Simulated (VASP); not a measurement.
# Settings for GaAs: molecular dynamics at constant pressure

GaAs, F-43m (no. 216), 24 atoms in the cell. PBEsol, molecular dynamics; PAW potentials As, Ga (PBE set). VASP 6.6.1.

Wanted: mean volume within 0.5 %; mean lengths of the cell vectors within 0.3 %.

Ensemble: NpT; Target temperature (K): 300; Target pressure (GPa): 2.

POSCAR:
```
GaAs
1.0
    0.0000000000      5.6537000000      5.6537000000
    5.6537000000      0.0000000000      5.6537000000
    8.4805500000      8.4805500000      0.0000000000
As Ga
12 12
Direct
    0.3750000000      0.3750000000      0.2500000000
    0.3750000000      0.3750000000      0.5833333333
    0.3750000000      0.3750000000      0.9166666667
    0.3750000000      0.8750000000      0.2500000000
    0.3750000000      0.8750000000      0.5833333333
    0.3750000000      0.8750000000      0.9166666667
    0.8750000000      0.3750000000      0.2500000000
    0.8750000000      0.3750000000      0.5833333333
    0.8750000000      0.3750000000      0.9166666667
    0.8750000000      0.8750000000      0.2500000000
    0.8750000000      0.8750000000      0.5833333333
    0.8750000000      0.8750000000      0.9166666667
    0.0000000000      0.0000000000      0.0000000000
    0.0000000000      0.0000000000      0.3333333333
    0.0000000000      0.0000000000      0.6666666667
    0.0000000000      0.5000000000      0.0000000000
    0.0000000000      0.5000000000      0.3333333333
    0.0000000000      0.5000000000      0.6666666667
    0.5000000000      0.0000000000      0.0000000000
    0.5000000000      0.0000000000      0.3333333333
    0.5000000000      0.0000000000      0.6666666667
    0.5000000000      0.5000000000      0.0000000000
    0.5000000000      0.5000000000      0.3333333333
    0.5000000000      0.5000000000      0.6666666667
```

The series start from Cutoff (eV): 280; Time step (fs): 3; k mesh: 2 × 2 × 1. Each series keeps the choices made before it, and each single choice may use up half of a tolerance.

## Cutoff (eV)

| Cutoff (eV) | Mean volume (Å³/atom) | Mean lengths of the cell vectors, largest deviation against the largest value | Time (s) |
|---|---|---|---|
| 180 | 22.27 | 0.3 % | 189 |
| 210 | 22.34 | 0.14 % | 194 |
| 250 | 22.38 | 0.041 % | 210 |
| 280 | 22.39 | 0.017 % | 166 |
| 320 | 22.39 | 0.0049 % | 239 |
| 360 (reference) | 22.39 | 0 % | 288 |

Chosen: 210, the loosest value from which every tighter one stays within half of the tolerance.

## Time step (fs)

| Time step (fs) | Mean volume (Å³/atom) | Mean lengths of the cell vectors, largest deviation against the largest value | Time (s) |
|---|---|---|---|
| 6 | 22.42 | 0.83 % | 114 |
| 4.5 | 22.28 | 0.44 % | 146 |
| 3 | 22.34 | 0.17 % | 194 |
| 2.01 (reference) | 22.36 | 0 % | 270 |

Chosen: 2.01; the next looser run is off by more than half of the tolerance, so convergence isn't shown beyond this value.

## k mesh

| k mesh | Mean volume (Å³/atom) | Mean lengths of the cell vectors, largest deviation against the largest value | Time (s) |
|---|---|---|---|
| 1 × 1 × 1 | 20.38 | 15 % | 232 |
| 2 × 2 × 1 | 22.36 | 2.7 % | 270 |
| 3 × 3 × 2 (reference) | 22.25 | 0 % | 816 |

Chosen: 3 × 3 × 2; the next looser run is off by more than half of the tolerance, so convergence isn't shown beyond this value.

## All choices together

| Input | Mean volume (Å³/atom) | Mean lengths of the cell vectors, largest deviation against the largest value | Time (s) |
|---|---|---|---|
| default cutoff, precision and lattice mass (naive) | 22.04 | 0.66 % | 95 |
| chosen settings | 22.25 | 0.093 % | 816 |
| reference settings throughout | 22.3 | 0 % | 1512 |

The chosen settings stay within the tolerance of the reference run, but the reference itself isn't shown to be converged in: Time step (fs), k mesh.

Values of the reference run: Mean lengths of the cell vectors: 7.889, 7.966, 11.97 Å.

## The input

INCAR:
```
SYSTEM = GaAs
ALGO = Normal ; EDIFF = 1E-5
ENCUT = 210 ; GGA = PS
IBRION = 0 ; ISIF = 3
ISMEAR = 0 ; ISYM = 0
KPAR = 8 ; LANGEVIN_GAMMA = 10 10
LANGEVIN_GAMMA_L = 10 ; LASPH = .TRUE.
LCHARG = .FALSE. ; LREAL = Auto
LWAVE = .FALSE. ; MDALGO = 3
NELM = 60 ; NELMIN = 4
NSW = 149 ; PMASS = 50
POTIM = 2.01 ; PREC = Normal
PSTRESS = 20 ; RANDOM_SEED = 567022 0 0
SIGMA = 0.05 ; TEBEG = 300
TEEND = 300
```

KPOINTS:
```
Automatic mesh
0
Gamma
  3 3 2
  0 0 0
```

Commands:
```
cat potpaw_PBE.64/As/POTCAR potpaw_PBE.64/Ga/POTCAR > POTCAR
mpirun -np 8 vasp_std > vasp.out
```

Limits: 299 fs of 24 atoms are too short for converged averages.

The chosen input took VASP 6.6.1 816 s on 8 cores (AMD EPYC 9R45 (Zen 5)), a shared host.

## An input that fails: lattice mass far too small

VASP's message: internal error in: nonlr.F  at line: 973 RSPHER: internal ERROR: 0 -19 0 -19 If you are not a developer, you should not encounter this problem. Please submit a bug report.

Changes against the starting input:
```
- PMASS = 50
+ PMASS = 0.05
```
